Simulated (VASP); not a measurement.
# Relaxed cell of BaAs2Pd2: a test of cutoff and mesh, part 2 of 2

How far does the relaxed cell of BaAs2Pd2 depend on cutoff and k mesh? The starting structure is a computed structure from the Materials Project. The first relaxation on each setting starts from this cell expanded by 3 % in volume.

VASP 6.6.1.

Results so far: reference 20.74 Å³ an atom; a cutoff of 250 eV 20.47 Å³ an atom; a 4×4×4 mesh 20.75 Å³ an atom.

### Step 5. Relaxation with a cutoff of 600 eV

Level of this step: PBEsol; plane waves and PAW (Ba_sv, Pd, As) (VASP).

Against step 2 the input has ENCUT = 600. This run starts from the cell of an earlier relaxation, which isn't shown; the restart sets up the plane waves anew.

File INCAR:

```
SYSTEM = BaAs2Pd2
PREC = Accurate
ENCUT = 600
EDIFF = 1E-06
NELM = 100
ISMEAR = 1
SIGMA = 0.15
LREAL = .FALSE.
ALGO = Normal
GGA = PS
NBANDS = 26
LASPH = .TRUE.
LORBIT = 11
LWAVE = .FALSE.
LCHARG = .FALSE.
KPAR = 8
IBRION = 2
NSW = 50
ISIF = 3
EDIFFG = -0.006
```

File POSCAR:

```
BaAs2Pd2
1.0
    0.0000000000     -4.4490722680      0.0000000000
   -4.4490722680      0.0000000000      0.0000000000
    2.2245361341     -2.2245361341     -5.2379538971
Ba Pd As
1 2 2
Direct
    0.0000000000      0.0000000000      0.0000000000
    0.7500000000      0.7500000000      0.5000000000
    0.2500000000      0.2500000000      0.5000000000
    0.3691436007      0.6308563993      0.2617127985
    0.6308563993      0.3691436007      0.7382872015
```

File KPOINTS:

```
Automatic mesh
0
Gamma
8 8 8
0 0 0
```

The projector-augmented-wave data sets are Ba_sv, Pd and As (PBE family, release 64).

On the command line:

```
> mpirun -np 8 vasp_std
```

What it wrote:

```text
[... set-up lines as in an earlier step ...]
 entering main loop
       N       E                     dE             d eps       ncg     rms          rms(c)
DAV:   1     0.252920256909E+03    0.25292E+03   -0.20410E+04  3068   0.158E+03
DAV:   2    -0.134400920339E+02   -0.26636E+03   -0.25843E+03  3552   0.293E+02
DAV:   3    -0.286251218375E+02   -0.15185E+02   -0.14957E+02  4076   0.659E+01
DAV:   4    -0.289357033124E+02   -0.31058E+00   -0.30995E+00  4084   0.897E+00
[...]
DAV:  11    -0.281317781380E+02   -0.95441E-05   -0.14769E-04  3764   0.648E-02    0.271E-02
DAV:  12    -0.281317703176E+02    0.78204E-05   -0.49026E-05  3646   0.534E-02    0.443E-03
DAV:  13    -0.281317710555E+02   -0.73792E-06   -0.39072E-06  3450   0.148E-02
   1 F= -.28131771E+02 E0= -.28131148E+02  d E =-.281318E+02
[...]
reached required accuracy - stopping structural energy minimisation
```

The job ended after 36 s (8 MPI ranks of AMD EPYC 7R43, shared host; peak memory 3.1 GiB; 4.6 min of CPU time).

OUTCAR, selected parts (step 5):

```text
  Total       -0.0034467     -0.0034467     -0.0249730      0.0000000     -0.0000000      0.0000000
  in kB       -0.0532609     -0.0532609     -0.3859050      0.0000000     -0.0000000      0.0000000
  external PRESSURE =      -0.1641423 kB  Pullay stress =       0.0000000 kB

 POSITION                                       TOTAL-FORCE (eV/Angst)
 -----------------------------------------------------------------------------------
      0.00000      0.00000      0.00000         0.000000     -0.000000      0.000000
     -2.22454     -4.44907     -2.61898        -0.000000      0.000000     -0.000000
      0.00000     -2.22454     -2.61898         0.000000     -0.000000      0.000000
     -2.22454     -2.22454     -1.37084         0.000000     -0.000000     -0.000043
      0.00000     -4.44907     -3.86711        -0.000000      0.000000      0.000043
 -----------------------------------------------------------------------------------
    total drift:                               -0.000000     -0.000000     -0.000000

  FREE ENERGIE OF THE ION-ELECTRON SYSTEM (eV)
  ---------------------------------------------------
  free  energy   TOTEN  =       -28.1317710555 eV

  energy  without entropy=      -28.1299004714  energy(sigma->0) =      -28.13114753

[... 2 parts as in an earlier step ...]

[... 2 further parts left out ...]
[key lines of the parts left out:]
E-fermi :   6.2448
```

With a cutoff of 600 eV the cell ends at 20.736 Å³ an atom, -0.02 % from the reference.

### Step 6. Relaxation with a 10×10×10 mesh

Against step 2 the input has a 10×10×10 mesh. This run starts from the cell of an earlier relaxation, which isn't shown; the restart sets up the plane waves anew.

Edit INCAR of step 5 so:

```diff
@@ -2,3 +2,3 @@
 PREC = Accurate
-ENCUT = 600
+ENCUT = 450
 EDIFF = 1E-06
```

File POSCAR:

```
BaAs2Pd2
1.0
    0.0000000000     -4.4526672754      0.0000000000
   -4.4526672754      0.0000000000      0.0000000000
    2.2263336377     -2.2263336377     -5.2344425049
Ba Pd As
1 2 2
Direct
    0.0000000000      0.0000000000      0.0000000000
    0.7500000000      0.7500000000      0.5000000000
    0.2500000000      0.2500000000      0.5000000000
    0.3690259389      0.6309740611      0.2619481222
    0.6309740611      0.3690259389      0.7380518778
```

File KPOINTS:

```
Automatic mesh
0
Gamma
10 10 10
0 0 0
```

On the command line:

```
> mpirun -np 8 vasp_std
```

What it wrote:

```text
[... set-up lines as in an earlier step ...]
 entering main loop
       N       E                     dE             d eps       ncg     rms          rms(c)
DAV:   1     0.211848733661E+03    0.21185E+03   -0.17287E+04  5304   0.126E+03
DAV:   2    -0.170128541161E+02   -0.22886E+03   -0.22259E+03  6224   0.260E+02
DAV:   3    -0.287108250328E+02   -0.11698E+02   -0.11540E+02  7002   0.568E+01
DAV:   4    -0.289291652255E+02   -0.21834E+00   -0.21798E+00  7302   0.739E+00
[...]
DAV:  11    -0.281332102498E+02   -0.14891E-04   -0.13720E-04  6532   0.636E-02    0.296E-02
DAV:  12    -0.281332001468E+02    0.10103E-04   -0.58132E-05  6172   0.586E-02    0.472E-03
DAV:  13    -0.281332010647E+02   -0.91791E-06   -0.48180E-06  6094   0.154E-02
   1 F= -.28133201E+02 E0= -.28133763E+02  d E =-.281332E+02
[...]
reached required accuracy - stopping structural energy minimisation
```

The job ended after 34 s (8 MPI ranks; peak memory 2.8 GiB; 4.3 min of CPU time).

Parts of OUTCAR (step 6):

```text
  Total        0.0018738      0.0018738      0.0003202      0.0000000     -0.0000000      0.0000000
  in kB        0.0289278      0.0289278      0.0049437      0.0000000     -0.0000000      0.0000000
  external PRESSURE =       0.0209331 kB  Pullay stress =       0.0000000 kB

 POSITION                                       TOTAL-FORCE (eV/Angst)
 -----------------------------------------------------------------------------------
      0.00000      0.00000      0.00000         0.000000     -0.000000      0.000000
     -2.22633     -4.45267     -2.61722        -0.000000     -0.000000      0.000000
      0.00000     -2.22633     -2.61722        -0.000000      0.000000      0.000000
     -2.22633     -2.22633     -1.37115         0.000000     -0.000000     -0.000581
     -0.00000     -4.45267     -3.86329        -0.000000      0.000000      0.000581
 -----------------------------------------------------------------------------------
    total drift:                                0.000000      0.000000      0.000000

  FREE ENERGIE OF THE ION-ELECTRON SYSTEM (eV)
  ---------------------------------------------------
  free  energy   TOTEN  =       -28.1332010647 eV

  energy  without entropy=      -28.1348863086  energy(sigma->0) =      -28.13376281

[... 1 part as in an earlier step ...]

[... 3 further parts left out ...]
[key lines of the parts left out:]
E-fermi :   6.2072
```

With a 10×10×10 mesh the cell ends at 20.756 Å³ an atom, +0.07 % from the reference.

### Step 7. The runs compared

```tsv
run	volume (Å³/atom)	change (%)	pressure left (GPa)	core minutes
reference	20.741	-	-0.01	27.5
a cutoff of 250 eV	20.47	-1.31	0.04	12.4
a 4×4×4 mesh	20.754	0.06	-0.02	9.52
a cutoff of 600 eV	20.736	-0.02	-0.02	43.7
a 10×10×10 mesh	20.756	0.07	0.0	36.9
```

Core minutes are wall time times ranks, summed over the relaxations behind a row (those for a bulk modulus apart), on shared hosts.

### Step 8. Summary of results

| Quantity | Value |
| --- | --- |
| volume of the reference | 20.74 Å³/atom |
| volume against the reference, a cutoff of 250 eV | -1.31 % |
| volume against the reference, a 4×4×4 mesh | +0.06 % |
| volume against the reference, a cutoff of 600 eV | -0.02 % |
| volume against the reference, a 10×10×10 mesh | +0.07 % |

**Reading.** The volume moves most with a cutoff of 250 eV: -1.31 % against the reference (450 eV, 8×8×8 mesh). On finer settings it changes by -0.02 % with a cutoff of 600 eV and +0.07 % with a 10×10×10 mesh. The relaxations stop with up to 0.04 GPa left, which at a bulk modulus of 50 GPa, to name a scale, is 0.07 % of the volume, and more along a soft axis. That understates it: a restart alone still moved the volume by up to 1.0 %. A cell that shrinks at the lower cutoff is the usual mark of Pulay stress, the error that a plane-wave basis makes when it is kept while the volume changes. Further runs on this material are not shown.

[Lines on the potential files, build, host, timing and source positions are cut from VASP's logs without a mark.]

[Logs are printed without paths, hosts, clocks, repeated set-up lines and the standing remarks that a program may print on its own settings, such as how far it seeks lower states.]

[Hosts, paths, dates, database ids (printed as entryN), source tags and the programs' standing remarks are cut or masked in the printed files.]
